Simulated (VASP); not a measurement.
# TiPd (P1) in VASP: reference runs

How does TiPd come out in PBE? The cell is run as given.

Everything below comes from runs of VASP 6.6.1. Logs are shortened: lines on timing, memory, paths and dates and some standing lists are left out, and cuts for length are marked.

### Step 1. The cell of the first run

The typed cell holds 2 atoms: a = 3.180 Å, b = 3.180 Å, c = 3.180 Å, α = 90.00°, β = 90.00°, γ = 90.00°.

### Step 2. Single point, PBE (all atoms moved at random, sigma 0.1 Å a component)

File INCAR:

```
SYSTEM = TiPd
  PREC = Accurate
  ENCUT = 520
  EDIFF = 1E-7
  ISMEAR = -1
  SIGMA = 0.05
  LREAL = .False.
  LASPH = .True.
  NELM = 80
  ALGO = Normal
  ISIF = 2
  LWAVE = .False.
  LCHARG = .False.
  GGA = PE
  NBANDS = 18
```

File KPOINTS:

```
Automatic mesh
0
Gamma
  8 8 8
  0 0 0
```

File POSCAR:

```
TiPd
1.0
    3.1800000000      0.0000000000      0.0000000000
    0.0000000000      3.1800000000      0.0000000000
    0.0000000000      0.0000000000      3.1800000000
Ti Pd
1 1
Direct
    0.4583715400      0.5043977300      0.5120885700
    0.0416284600      0.9956022700      0.9879114300
```

Potentials or basis: VASP PAW PBE potentials, release 64 (Ti_sv, Pd).

The run is started by

```console
$ cat potpaw_PBE.64/Ti_sv/POTCAR potpaw_PBE.64/Pd/POTCAR > POTCAR
$ mpirun -np 1 vasp_std > vasp.out
```

OUTCAR:

```text
SYSTEM = TiPd
   PREC = Accurate
   ENCUT = 520
   EDIFF = 1E-7
   ISMEAR = -1
   LREAL = .False.
   LASPH = .True.
   NELM = 80
   ISIF = 2
   GGA = PE

 ion  position               nearest neighbor table
   1  0.458  0.504  0.512-   2 2.55   2 2.58   2 2.64   2 2.67   2 2.86   2 2.89   2 2.94   2 2.97

   2  0.042  0.996  0.988-   1 2.55   1 2.58   1 2.64   1 2.67   1 2.86   1 2.89   1 2.94   1 2.97

  LATTYP: Found a simple cubic cell.
 ALAT       =     3.1800000000

  Lattice vectors:

 A1 = (   3.1800000000,   0.0000000000,   0.0000000000)
 A2 = (   0.0000000000,   3.1800000000,   0.0000000000)
 A3 = (   0.0000000000,   0.0000000000,   3.1800000000)

Analysis of symmetry for initial positions (statically):
=====================================================================
 Subroutine PRICEL returns:
 Original cell was already a primitive cell.

 Routine SETGRP: Setting up the symmetry group for a
 simple cubic supercell.

 Subroutine GETGRP returns: Found  1 space group operations
 (whereof  1 operations were pure point group operations)
 out of a pool of 48 trial point group operations.

The static configuration has the point symmetry C_1 .

Analysis of symmetry for dynamics (positions and initial velocities):
=====================================================================
 Subroutine PRICEL returns:
 Original cell was already a primitive cell.

 Routine SETGRP: Setting up the symmetry group for a
 simple cubic supercell.

 Subroutine GETGRP returns: Found  1 space group operations
 (whereof  1 operations were pure point group operations)
 out of a pool of 48 trial point group operations.

The dynamic configuration has the point symmetry C_1 .

 Subroutine INISYM returns: Found  1 space group operations
 (whereof  1 operations are pure point group operations),
 and found     1 'primitive' translations

----------------------------------------------------------------------------------------

                                     Primitive cell

  volume of cell :      32.1574

  direct lattice vectors                    reciprocal lattice vectors
     3.180000000  0.000000000  0.000000000     0.314465409  0.000000000  0.000000000
     0.000000000  3.180000000  0.000000000     0.000000000  0.314465409  0.000000000
     0.000000000  0.000000000  3.180000000     0.000000000  0.000000000  0.314465409

  length of vectors
     3.180000000  3.180000000  3.180000000     0.314465409  0.314465409  0.314465409

  position of ions in fractional coordinates (direct lattice)
     0.458371540  0.504397730  0.512088570
     0.041628460  0.995602270  0.987911430

  ion indices of the primitive-cell ions
   primitive index   ion index
                 1           1
                 2           2

----------------------------------------------------------------------------------------

 KPOINTS: Automatic mesh

Automatic generation of k-mesh.
 Grid dimensions read from file:
 generate k-points for:    8    8    8

 Generating k-lattice:

  Cartesian coordinates                     Fractional coordinates (reciprocal lattice)
     0.039308176  0.000000000  0.000000000     0.125000000  0.000000000  0.000000000
     0.000000000  0.039308176  0.000000000     0.000000000  0.125000000  0.000000000
     0.000000000  0.000000000  0.039308176     0.000000000  0.000000000  0.125000000

  Length of vectors
     0.039308176  0.039308176  0.039308176

  Shift w.r.t. Gamma in fractional coordinates (k-lattice)
     0.000000000  0.000000000  0.000000000

 Subroutine IBZKPT returns following result:
 ===========================================

 Found    260 irreducible k-points:

 Following reciprocal coordinates:
            Coordinates               Weight
  0.000000  0.000000  0.000000      1.000000
  0.125000  0.000000  0.000000      2.000000
  0.000000  0.125000  0.000000      2.000000
  0.000000  0.000000  0.125000      2.000000
  0.250000  0.000000  0.000000      2.000000
  0.000000  0.250000  0.000000      2.000000
[... 16 lines left out ...]
 -0.125000  0.250000  0.000000      2.000000
 -0.250000  0.000000  0.125000      2.000000
 [... further k-points ...]
   k-points           NKPTS =    260   k-points in BZ     NKDIM =    260   number of bands    NBANDS=     18
   number of dos      NEDOS =    301   number of ions     NIONS =      2
   total plane-waves  NPLWV =  13824
   dimension x,y,z NGX =    24 NGY =   24 NGZ =   24
   dimension x,y,z NGXF=    48 NGYF=   48 NGZF=   48
   ions per type =               1   1
   NGX,Y,Z   is equivalent  to a cutoff of  12.55, 12.55, 12.55 a.u.
   NGXF,Y,Z  is equivalent  to a cutoff of  25.09, 25.09, 25.09 a.u.
 SYSTEM =  TiPd
   PREC   = accura    normal or accurate (medium, high low for compatibility)
   ISTART =      0    job   : 0-new  1-cont  2-samecut
   ICHARG =      2    charge: 1-file 2-atom 10-const
   ISPIN  =      1    spin polarized calculation?
   LNONCOLLINEAR =      F non collinear calculations
   LSORBIT =      F    spin-orbit coupling
   LASPH  =      T    aspherical Exc in radial PAW
   ENCUT  =  520.0 eV  38.22 Ry    6.18 a.u.   5.91  5.91  5.91*2*pi/ulx,y,z
   NELM   =     80;   NELMIN=  2; NELMDL= -5     # of ELM steps
   EDIFF  = 0.1E-06   stopping-criterion for ELM
   LREAL  =      F    real-space projection
   EDIFFG = 0.1E-05   stopping-criterion for IOM
   NSW    =      0    number of steps for IOM
   IBRION =     -1    ionic relax: 0-MD 1-quasi-New 2-CG
   NFREE  =      0    steps in history (QN), initial steepest desc. (CG)
   ISIF   =      2    stress and relaxation
   ISYM   =      2    0-nonsym 1-usesym 2-fastsym
   POTIM  = 0.5000    time-step for ionic-motion
   TEBEG  =    0.0;   TEEND  =   0.0 temperature during run
   PSTRESS=    0.0 pullay stress
   NELECT =      22.0000    total number of electrons
   NUPDOWN=      -1.0000    fix difference up-down
   EMIN   =  10.00;   EMAX   =-10.00  energy-range for DOS
   EFERMI =   0.00;   METHOD = LEGACY
   ISMEAR =    -1;   SIGMA  =   0.05  broadening in eV -4-tet -1-fermi 0-gaus
   EFERMI_NEDOS =   21; number of points for ismear=-14 and -15
   IALGO  =     38    algorithm
   IMIX   =      4    mixing-type and parameters
     AMIX     =   0.40;   BMIX     =  1.00
     AMIX_MAG =   1.60;   BMIX_MAG =  1.00
  volume/ion in A,a.u.               =      16.08       108.50
  Fermi-wavevector in a.u.,A,eV,Ry     =   1.442520  2.725968 28.311885  2.080865
  Thomas-Fermi vector in A             =   2.561031
   LORBIT       =      0    0 simple, 1 ext, 2 COOP (PROOUT), +10 PAW based schemes
   GGA     = PE    functional components
[... 5 lines left out ...]
 non-spin polarized calculation
  energy-cutoff  :      520.00
  volume of cell :       32.16
 maximum number of plane-waves:       912
   NGX = 11   NGY = 11   NGZ = 11

 number of electron      21.9999998 magnetization

 Free energy of the ion-electron system (eV)
  ---------------------------------------------------
  ext. energy  EPLUGINS =         0.00000000
  ---------------------------------------------------
  free energy    TOTEN  =       -13.85952839 eV

  energy without entropy =      -13.82751293  energy(sigma->0) =      -13.84352066

 E-fermi :   9.6119     XC(G=0): -12.2582

 val. band max:        9.5994387737   @ k =  -0.3750  -0.1250   0.1250
 cond. band min:       9.6127533216   @ k =   0.3750  -0.2500   0.2500
 fundamental gap:      0.0133145479
 Fermi energy:         9.6119363532

 k-point     1 :       0.0000    0.0000    0.0000
  band No.  band energies     occupation
      1     -47.8418      2.00000
      2     -24.0122      2.00000
      3     -24.0091      2.00000
      4     -23.9818      2.00000
      5       2.3876      2.00000
      6       4.3893      2.00000
[... 10 lines left out ...]
     17      17.7095      0.00000
     18      18.2333      0.00000

 k-point     2 :       0.1250    0.0000    0.0000
  band No.  band energies     occupation
      1     -47.8397      2.00000
      2     -24.0149      2.00000
      3     -24.0079      2.00000
      4     -24.0009      2.00000
      5       2.6649      2.00000
      6       4.4805      2.00000
[... 10 lines left out ...]
     17      18.3355      0.00000
     18      18.3659      0.00000

 k-point     3 :       0.0000    0.1250    0.0000
  band No.  band energies     occupation
      1     -47.8396      2.00000
      2     -24.0337      2.00000
      3     -24.0101      2.00000
      4     -23.9802      2.00000
      5       2.6679      2.00000
      6       4.5344      2.00000
[... 10 lines left out ...]
     17      18.3879      0.00000
     18      18.7450      0.00000

 k-point     4 :       0.0000    0.0000    0.1250
  band No.  band energies     occupation
      1     -47.8396      2.00000
      2     -24.0342      2.00000
      3     -24.0089      2.00000
      4     -23.9808      2.00000
      5       2.6677      2.00000
      6       4.5293      2.00000
[... 375 lines left out ...]
      4     -23.9988      2.00000
      5       3.6536      2.00000
      6       4.8752      2.00000
[... 10 lines left out ...]
     17      18.4779      0.00000
     18      20.4142      0.00000

 k-point    23 :      -0.1250    0.2500    0.0000
  band No.  band energies     occupation
      1     -47.8325      2.00000
      2     -24.0880      2.00000
      3     -24.0090      2.00000
      4     -23.9949      2.00000
      5       3.6523      2.00000
      6       4.8957      2.00000
[... 10 lines left out ...]
     17      18.5597      0.00000
     18      20.4213      0.00000

 k-point    24 :      -0.2500    0.0000    0.1250
  band No.  band energies     occupation
      1     -47.8326      2.00000
      2     -24.0627      2.00000
      3     -24.0251      2.00000
      4     -24.0037      2.00000
      5       3.6446      2.00000
      6       4.8335      2.00000
[... 10 lines left out ...]
     17      18.5802      0.00000
     18      20.3822      0.00000

 [... further k-points ...]

------------------------ aborting loop because EDIFF is reached ----------------------------------------

  FORCE on cell =-STRESS in cart. coord.  units (eV):
  Direction    XX          YY          ZZ          XY          YZ          ZX
  --------------------------------------------------------------------------------------
  -------------------------------------------------------------------------------------
  Total        0.2612775      0.7162635      0.6721071     -0.0645771      0.0211641     -0.1714352
  in kB       13.0176100     35.6863424     33.4863433     -3.2174210      1.0544557     -8.5414031
  external PRESSURE =      27.3967652 kB  Pullay stress =       0.0000000 kB

 VOLUME and BASIS-vectors are now :
 -----------------------------------------------------------------------------
  energy-cutoff  :      520.00
  volume of cell :       32.16
      direct lattice vectors                 reciprocal lattice vectors
     3.180000000  0.000000000  0.000000000     0.314465409  0.000000000  0.000000000
     0.000000000  3.180000000  0.000000000     0.000000000  0.314465409  0.000000000
     0.000000000  0.000000000  3.180000000     0.000000000  0.000000000  0.314465409

 POSITION                                       TOTAL-FORCE (eV/Angst)
 -----------------------------------------------------------------------------------
      1.45762      1.60398      1.62844         0.849773     -0.106461     -0.289414
      0.13238      3.16602      3.14156        -0.849773      0.106461      0.289414
 -----------------------------------------------------------------------------------
    total drift:                               -0.000334      0.000050      0.000117

  FREE ENERGIE OF THE ION-ELECTRON SYSTEM (eV)
  ---------------------------------------------------
  free  energy   TOTEN  =       -13.8595283894 eV

  energy  without entropy=      -13.8275129305  energy(sigma->0) =      -13.84352066
```

Run time: 49 s. Hardware: 1 thread of Intel Xeon Platinum 8488C (Sapphire Rapids), shared host; peak memory 0.27 GiB.

What came out:

```
Free energy            : -13.8595 eV
Pressure               : 2.7 GPa
Largest force          : 0.904 eV/Å
Band gap on the k mesh : none (metal or under the smearing width)
```

Forces in eV/Å, atoms in the order of the input:
```
Ti   0.850 -0.106 -0.289
Pd  -0.850  0.106  0.289
```
